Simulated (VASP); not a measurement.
# La7Nb8CuO32 (a cell with a defect) in VASP: single point with LDA+U

Aim: the single point of La7Nb8CuO32 (a cell with a defect) with LDA+U.

All numbers are computed with VASP 6.6.1; they aren't measurements. Logs are shortened: lines on timing, memory, paths and dates and some standing lists are left out, and cuts for length are marked.

### Step 1. The cell of the first run

The cell holds a defect, 48 atoms: a = 7.158 Å, b = 11.267 Å, c = 10.202 Å, α = 90.00°, β = 129.75°, γ = 90.00°.

### Step 2. Single point, LDA+U, collinear spin

File INCAR:

```
  PREC = Accurate
  ENCUT = 520
  EDIFF = 1E-6
  ISMEAR = -1
  SIGMA = 0.01
  LREAL = Auto
  LASPH = T
  NELM = 150
  ALGO = Normal
  ISIF = 2
  LWAVE = F
  LCHARG = F
  ISPIN = 2
  MAGMOM = -0.52 0 0 0.01 0.01 0 0 0.01 0.04 0.07 0.06 0.03 0.03 0.04 0.06 0.04 -0.01 0 0 0 0 0 -0.01 -0.01 -0.09 0 0 -0.08 -0.03 -0.01 -0.01 -0.07 0 -0.01 0 -0.02 0 -0.01 0 -0.01 -0.01 0 -0.01 -0.01 -0.05 -0.02 -0.01 -0.02
  LORBIT = 11
  NUPDOWN = 0.0
  LMAXMIX = 6
  LDAU = T
  LDAUTYPE = 2
  LDAUL = 2 -1 -1 -1
  LDAUU = 3 0 0 0
  LDAUJ = 0 0 0 0
  LDAUPRINT = 1
  NBANDS = 226
  NELECT = 386.0
```

File KPOINTS:

```
regular mesh
0
Gamma
  1 1 1
```

File POSCAR:

```
La7Nb8CuO32
1.0
    7.1576470400      0.0000000000      0.0693029400
    0.0000000000     11.2667531600      0.0000000000
   -6.5993718700      0.0000000000      7.7802318500
Cu La Nb O
1 7 8 32
Direct
    0.0016416200      0.3113605400      0.3747534900
    0.5001277700      0.8675025600      0.3745113300
   -0.0025567600      0.6204411200      0.1338948800
    0.5112240100      0.1368908900      0.1327112300
    0.0001324000      0.3714078300      0.8745081900
    0.5000838000      0.8689795300      0.8745141300
    0.0027876000      0.6204274000      0.6151289100
    0.4892036700      0.1368338400      0.6164033800
    0.0001078400      0.9007160100      0.3745127300
    0.5001978800      0.4018533300      0.3745028900
   -0.0024826800      0.1004588500      0.1203602100
    0.4877245000      0.5984238100      0.1199306900
    0.0000691000      0.8959938900      0.8745003100
    0.5002025600      0.4009151400      0.8745441600
    0.0027249700      0.1004961900      0.6286376300
    0.5125167800      0.5984379600      0.6290974800
    0.2609760800      0.4660399200      0.1451033800
    0.7647347100      0.9677505600      0.1530590300
    0.2370397700      0.9640745900      0.0954623500
    0.7098879500      0.4740654200      0.0902553600
    0.2335435600      0.0321482900      0.3443451900
    0.7095405100      0.5418129800      0.3435214600
    0.2904999500      0.5418803700      0.4055455800
    0.7667939800      0.0321007900      0.4046638800
    0.3562623100      0.2925723400      0.4167138000
    0.8596550700      0.7951861400      0.4258018200
    0.1405278400      0.7952278900      0.3231538600
    0.6438335800      0.2924474800      0.3323938100
    0.1430955300      0.2017746200      0.0679760400
    0.6383376600      0.7093142800      0.0777990000
    0.3401641500      0.7084996300      0.1648322600
    0.8552352700      0.2054192200      0.1658931800
    0.2903628300      0.4740166000      0.6588332000
    0.7632314700      0.9641222500      0.6535148200
    0.2356033200      0.9677105000      0.5959365200
    0.7392098700      0.4660746800      0.6039435300
    0.2380281500      0.0325578600      0.8494907400
    0.7486469500      0.5342434200      0.8559657700
    0.2515427700      0.5342841500      0.8930851200
    0.7622793900      0.0324846800      0.8994854800
    0.3513385200      0.2930440700      0.9200231700
    0.8585302800      0.7939403200      0.9286670400
    0.1415756600      0.7939782600      0.8202540500
    0.6489792500      0.2930092500      0.8290255000
    0.1450149800      0.2054047100      0.5830676300
    0.6600351800      0.7085059100      0.5841404800
    0.3618930900      0.7092954300      0.6712675500
    0.8571144200      0.2018356600      0.6809768000
```

Potentials or basis: VASP PAW LDA potentials, release 64 (Cu, La, Nb_sv, O).

Run with:

```bash
cat potpaw_LDA.64/Cu/POTCAR potpaw_LDA.64/La/POTCAR potpaw_LDA.64/Nb_sv/POTCAR potpaw_LDA.64/O/POTCAR > POTCAR
mpirun -np 1 vasp_gam > vasp.out
```

OUTCAR:

```text
PREC = Accurate
   ENCUT = 520
   EDIFF = 1E-6
   ISMEAR = -1
   LREAL = Auto
   LASPH = T
   NELM = 150
   ISIF = 2
   ISPIN = 2
   LORBIT = 11
   NUPDOWN = 0.0
   NELECT = 386.0

 ion  position               nearest neighbor table
   1  0.002  0.311  0.375-  45 2.05  32 2.05  25 2.30  28 2.32
   2  0.500  0.868  0.375-  26 2.42  27 2.42  46 2.44  31 2.44  34 2.45  19 2.45  21 2.53  24 2.54

   3  0.997  0.620  0.134-  23 2.33  38 2.39  20 2.45  30 2.46  31 2.47  27 2.48  17 2.51  42 2.56

   4  0.511  0.137  0.133-  28 2.38  29 2.39  32 2.39  41 2.44  24 2.44  37 2.52  18 2.55  19 2.61
[... 35 lines left out ...]
  35  0.236  0.968  0.596-   9 1.91  15 2.42   6 2.45   8 2.55
  36  0.739  0.466  0.604-  10 1.95  16 2.34   5 2.38   7 2.51
  37  0.238  0.033  0.849-  15 1.91  13 2.43   4 2.52   6 2.52
  38  0.749  0.534  0.856-  16 1.93   3 2.39  14 2.43   5 2.49
  39  0.252  0.534  0.893-  12 1.93   7 2.39  14 2.43   5 2.49
  40  0.762  0.032  0.899-  11 1.91  13 2.43   8 2.51   6 2.52
  41  0.351  0.293  0.920-  14 1.86   5 2.41   4 2.44
  42  0.859  0.794  0.929-  13 1.84   6 2.41   3 2.56
  43  0.142  0.794  0.820-  13 1.84   6 2.41   7 2.56
  44  0.649  0.293  0.829-  14 1.86   5 2.41   8 2.44
  45  0.145  0.205  0.583-  15 1.80   1 2.05   8 2.39
  46  0.660  0.709  0.584-  16 1.87   2 2.44   7 2.47
  47  0.362  0.709  0.671-  16 1.87   6 2.43   7 2.46
  48  0.857  0.202  0.681-  15 1.84   8 2.38   5 2.45

  LATTYP: Found a simple monoclinic cell.
 ALAT       =     7.1579825403
 B/A-ratio  =     1.5740123836
 C/A-ratio  =     1.0993827585
 COS(beta)  =    -0.0805970601

  Lattice vectors:

 A1 = (   7.1576470400,   0.0000000000,   0.0693029400)
 A2 = (   0.0000000000, -11.2667531600,   0.0000000000)
 A3 = (  -0.5582751700,   0.0000000000,  -7.8495347900)

Analysis of symmetry for initial positions (statically):
=====================================================================
 Subroutine PRICEL returns:
 Original cell was already a primitive cell.

 Routine SETGRP: Setting up the symmetry group for a
 simple monoclinic supercell.

 Subroutine GETGRP returns: Found  1 space group operations
 (whereof  1 operations were pure point group operations)
 out of a pool of  4 trial point group operations.

The static configuration has the point symmetry C_1 .

Analysis of symmetry for dynamics (positions and initial velocities):
=====================================================================
 Subroutine PRICEL returns:
 Original cell was already a primitive cell.

 Routine SETGRP: Setting up the symmetry group for a
 simple monoclinic supercell.

 Subroutine GETGRP returns: Found  1 space group operations
 (whereof  1 operations were pure point group operations)
 out of a pool of  4 trial point group operations.

The dynamic configuration has the point symmetry C_1 .

Analysis of structural, dynamic, and magnetic symmetry:
=====================================================================
 Subroutine PRICEL returns:
 Original cell was already a primitive cell.

 Routine SETGRP: Setting up the symmetry group for a
 simple monoclinic supercell.

 Subroutine GETGRP returns: Found  1 space group operations
 (whereof  1 operations were pure point group operations)
 out of a pool of  4 trial point group operations.

The overall configuration has the point symmetry C_1 .

 Subroutine INISYM returns: Found  1 space group operations
 (whereof  1 operations are pure point group operations),
 and found     1 'primitive' translations

----------------------------------------------------------------------------------------
[... 198 lines left out ...]
  volume of cell :      632.58
 maximum number of plane-waves:      8520
 NGX is ok and might be reduce to    54
   NGX = 27   NGY = 41   NGZ = 37

 number of electron     386.0000004 magnetization      -0.0000161

atom =   1  type =  1  l = 2

 onsite density matrix

spin component  1

  0.9465  0.0010  0.0000  0.0001 -0.0001
  0.0010  0.9572 -0.0001  0.0000 -0.0001
  0.0000 -0.0001  0.9495  0.0050 -0.0043
  0.0001  0.0000  0.0050  0.9436 -0.0013
 -0.0001 -0.0001 -0.0043 -0.0013  0.9528

spin component  2

  0.9465  0.0010  0.0000  0.0001 -0.0001
  0.0010  0.9572 -0.0001  0.0000 -0.0001
  0.0000 -0.0001  0.9495  0.0050 -0.0043
  0.0001  0.0000  0.0050  0.9436 -0.0013
 -0.0001 -0.0001 -0.0043 -0.0013  0.9529

 occupancies and eigenvectors

  o =  0.9407  v =  0.0000  0.0000  0.0000  0.0000  0.0000  0.0157  0.0023  0.5217 -0.8484  0.0886      0.0000  0.0000  0.0000  0.0000  0.0000  0.0000  0.0000  0.0000  0.0000  0.0000
  o =  0.9407  v =  0.0160  0.0024  0.5220 -0.8481  0.0893  0.0000  0.0000  0.0000  0.0000  0.0000      0.0000  0.0000  0.0000  0.0000  0.0000  0.0000  0.0000  0.0000  0.0000  0.0000
  o =  0.9464  v =  0.0000  0.0000  0.0000  0.0000  0.0000  0.9950 -0.0954 -0.0033  0.0185  0.0229      0.0000  0.0000  0.0000  0.0000  0.0000  0.0000  0.0000  0.0000  0.0000  0.0000
  o =  0.9464  v =  0.9949 -0.0960 -0.0030  0.0192  0.0242  0.0000  0.0000  0.0000  0.0000  0.0000      0.0000  0.0000  0.0000  0.0000  0.0000  0.0000  0.0000  0.0000  0.0000  0.0000
  o =  0.9483  v = -0.0222  0.0100  0.5905  0.4347  0.6795  0.0000  0.0000  0.0000  0.0000  0.0000      0.0000  0.0000  0.0000  0.0000  0.0000  0.0000  0.0000  0.0000  0.0000  0.0000
  o =  0.9483  v =  0.0000  0.0000  0.0000  0.0000  0.0000 -0.0207  0.0111  0.5914  0.4342  0.6790      0.0000  0.0000  0.0000  0.0000  0.0000  0.0000  0.0000  0.0000  0.0000  0.0000
  o =  0.9570  v =  0.0000  0.0000  0.0000  0.0000  0.0000 -0.0021  0.1140 -0.6117 -0.3004  0.7229      0.0000  0.0000  0.0000  0.0000  0.0000  0.0000  0.0000  0.0000  0.0000  0.0000
  o =  0.9570  v = -0.0023  0.1175 -0.6120 -0.3003  0.7221  0.0000  0.0000  0.0000  0.0000  0.0000      0.0000  0.0000  0.0000  0.0000  0.0000  0.0000  0.0000  0.0000  0.0000  0.0000
  o =  0.9573  v =  0.0000  0.0000  0.0000  0.0000  0.0000  0.0964  0.9888  0.0624  0.0335 -0.0890      0.0000  0.0000  0.0000  0.0000  0.0000  0.0000  0.0000  0.0000  0.0000  0.0000
  o =  0.9573  v =  0.0971  0.9884  0.0653  0.0352 -0.0906  0.0000  0.0000  0.0000  0.0000  0.0000      0.0000  0.0000  0.0000  0.0000  0.0000  0.0000  0.0000  0.0000  0.0000  0.0000

 number of electron     386.0000004 magnetization       0.0000104

 Free energy of the ion-electron system (eV)
  ---------------------------------------------------
  ext. energy  EPLUGINS =         0.00000000
  ---------------------------------------------------
  free energy    TOTEN  =      -446.89740170 eV

  energy without entropy =     -446.89740170  energy(sigma->0) =     -446.89740170

 E-fermi :   6.4163     XC(G=0): -11.3862

 val. band max:        6.1535865477   @ k =   0.0000   0.0000   0.0000
 cond. band min:       8.4985070103   @ k =   0.0000   0.0000   0.0000
 fundamental gap:      2.3449204626
 Fermi energy:         6.4163242311

 spin component 1

 k-point     1 :       0.0000    0.0000    0.0000
  band No.  band energies     occupation
      1     -49.1173      1.00000
      2     -49.0276      1.00000
      3     -49.0273      1.00000
      4     -48.9701      1.00000
      5     -48.9555      1.00000
      6     -48.9542      1.00000
[... 197 lines left out ...]
    204       9.2555      0.00000
    205       9.3364      0.00000
 Fermi energy:         6.4163242311

 spin component 2

 k-point     1 :       0.0000    0.0000    0.0000
  band No.  band energies     occupation
      1     -49.1173      1.00000
      2     -49.0276      1.00000
      3     -49.0273      1.00000
      4     -48.9701      1.00000
      5     -48.9555      1.00000
      6     -48.9542      1.00000
[... 197 lines left out ...]
    204       9.2555      0.00000
    205       9.3363      0.00000
 [bands above 205 left out]

------------------------ aborting loop because EDIFF is reached ----------------------------------------

  FORCE on cell =-STRESS in cart. coord.  units (eV):
  Direction    XX          YY          ZZ          XY          YZ          ZX
  --------------------------------------------------------------------------------------
  -------------------------------------------------------------------------------------
  Total       29.6232045     18.8171386     26.2470406     -0.0045853     -0.0049134      1.2692943
  in kB       75.0289405     47.6595964     66.4778737     -0.0116135     -0.0124445      3.2148381
  external PRESSURE =      63.0554702 kB  Pullay stress =       0.0000000 kB

 VOLUME and BASIS-vectors are now :
 -----------------------------------------------------------------------------
  energy-cutoff  :      520.00
  volume of cell :      632.58
      direct lattice vectors                 reciprocal lattice vectors
     7.157647040  0.000000000  0.069302940     0.138572647  0.000000000  0.117540511
     0.000000000 11.266753160  0.000000000     0.000000000  0.088756715  0.000000000
    -6.599371870  0.000000000  7.780231850    -0.001234345  0.000000000  0.127483874

 POSITION                                       TOTAL-FORCE (eV/Angst)
 -----------------------------------------------------------------------------------
     -2.46139      3.50802      2.91578         0.007101     -0.357903      0.001824
      1.10820      9.77394      2.94845        -0.000201      0.014250     -0.000429
      6.25572      6.99036      1.11086        -0.008051      0.190175     -0.030600
      2.78335      1.54232      1.06795        -0.113768     -0.326763     -0.211771
     -5.77026      4.18456      6.80389        -0.000254     -0.038051     -0.000108
     -2.19182      9.79058      6.83858         0.000223      0.012914     -0.000135
[... 40 lines left out ...]
     -1.83964      7.99146      5.24770        -0.004650     -0.041954      0.007565
      1.64090      2.27403      5.35756        -0.104435      0.126488     -0.038957
 -----------------------------------------------------------------------------------
    total drift:                                0.010863     -0.036757      0.006834

  FREE ENERGIE OF THE ION-ELECTRON SYSTEM (eV)
  ---------------------------------------------------
  free  energy   TOTEN  =      -446.8974017009 eV

  energy  without entropy=     -446.8974017009  energy(sigma->0) =     -446.89740170

 total charge

# of ion       s       p       d       f       tot
--------------------------------------------------
    1        0.206   0.196   9.477   0.000   9.879
    2        2.034   5.722   0.602   0.269   8.626
    3        2.033   5.720   0.619   0.271   8.644
    4        2.034   5.721   0.607   0.276   8.638
    5        2.037   5.728   0.641   0.284   8.690
    6        2.035   5.723   0.610   0.272   8.640
[... 40 lines left out ...]
   47        1.564   3.481   0.000   0.000   5.045
   48        1.568   3.496   0.000   0.000   5.064
--------------------------------------------------
tot         82.344 200.827  32.222   1.918 317.310

 magnetization (x)

# of ion       s       p       d       f       tot
--------------------------------------------------
    1       -0.000  -0.000   0.000   0.000   0.000
    2        0.000  -0.000  -0.000  -0.000   0.000
    3        0.000  -0.000  -0.000   0.000   0.000
    4        0.000  -0.000  -0.000   0.000   0.000
    5        0.000  -0.000  -0.000   0.000   0.000
    6        0.000   0.000   0.000  -0.000   0.000
[... 40 lines left out ...]
   47        0.000   0.000   0.000   0.000   0.000
   48        0.000   0.000   0.000   0.000   0.000
--------------------------------------------------
tot          0.000   0.000   0.000   0.000   0.000
```

It took 16 min on 1 thread of AMD EPYC 7R43 (Zen 3), shared host; peak memory 0.68 GiB.

Results:

```
Free energy                                           : -446.8974 eV
Largest force                                         : 1.012 eV/Å
Net moment                                            : 0.00 μB per cell
Valence electrons inside the program's atomic spheres : Cu 9.88; La 8.63, 8.64, 8.69 (each value once); Nb 10.68, 10.66, 10.70, 10.63, 10.67 (each value once); O 5.05, 5.04, 5.03, 5.06 (each value once)
```

Forces on the atoms (eV/Å):
```
Cu   0.007 -0.358  0.002
La   0.000  0.014  0.000
La  -0.008  0.190 -0.031
La  -0.114 -0.327 -0.212
La   0.000 -0.038  0.000
La   0.000  0.013  0.000
La   0.008  0.190  0.030
La   0.113 -0.328  0.210
Nb  -0.001  0.103 -0.001
Nb  -0.002  0.789 -0.001
Nb   0.537 -0.726 -0.227
Nb   0.043  0.195 -0.150
Nb   0.001  0.134 -0.001
Nb  -0.001  0.002  0.000
Nb  -0.537 -0.725  0.226
Nb  -0.042  0.196  0.151
O   -0.003 -0.147  0.132
O    0.008  0.112 -0.099
O    0.008  0.111  0.183
O    0.055 -0.045  0.201
O   -0.054  0.116  0.012
O   -0.093 -0.210  0.176
O    0.094 -0.210 -0.177
O    0.057  0.118 -0.012
O   -0.894 -0.049 -0.062
O   -0.131 -0.110  0.045
O    0.130 -0.111 -0.043
O    0.883 -0.051  0.060
O    0.106  0.125  0.038
O    0.006 -0.041 -0.005
O   -0.015 -0.041  0.036
O   -0.531  0.715  0.481
O   -0.054 -0.044 -0.203
O   -0.010  0.111 -0.185
O   -0.007  0.114  0.101
O    0.004 -0.147 -0.133
O    0.070  0.076 -0.002
O    0.001 -0.071  0.045
O   -0.002 -0.073 -0.044
O   -0.069  0.079  0.000
O   -0.037 -0.046  0.041
O   -0.141 -0.157  0.079
O    0.143 -0.159 -0.077
O    0.036 -0.046 -0.041
O    0.533  0.713 -0.478
O    0.014 -0.041 -0.034
O   -0.005 -0.042  0.008
O   -0.104  0.126 -0.039
```

Eigenvalues of the final occupation matrices:
```csv
site,spin,trace,eigenvalues
site 1 d,1,4.75,0.94 0.95 0.95 0.96 0.96
site 1 d,2,4.75,0.94 0.95 0.95 0.96 0.96
```

Caveat: the k points lie up to 0.88 Å⁻¹ apart, too coarse for converged energies, forces and pressures; the cell carries a net charge on a neutralising background, which shifts energy and pressure; the cell is charged against a uniform background, so pressure and absolute levels hang on convention; spin-orbit coupling is left out, which moves the levels of the heavy elements; the total moment is fixed, so each spin has its own Fermi level.
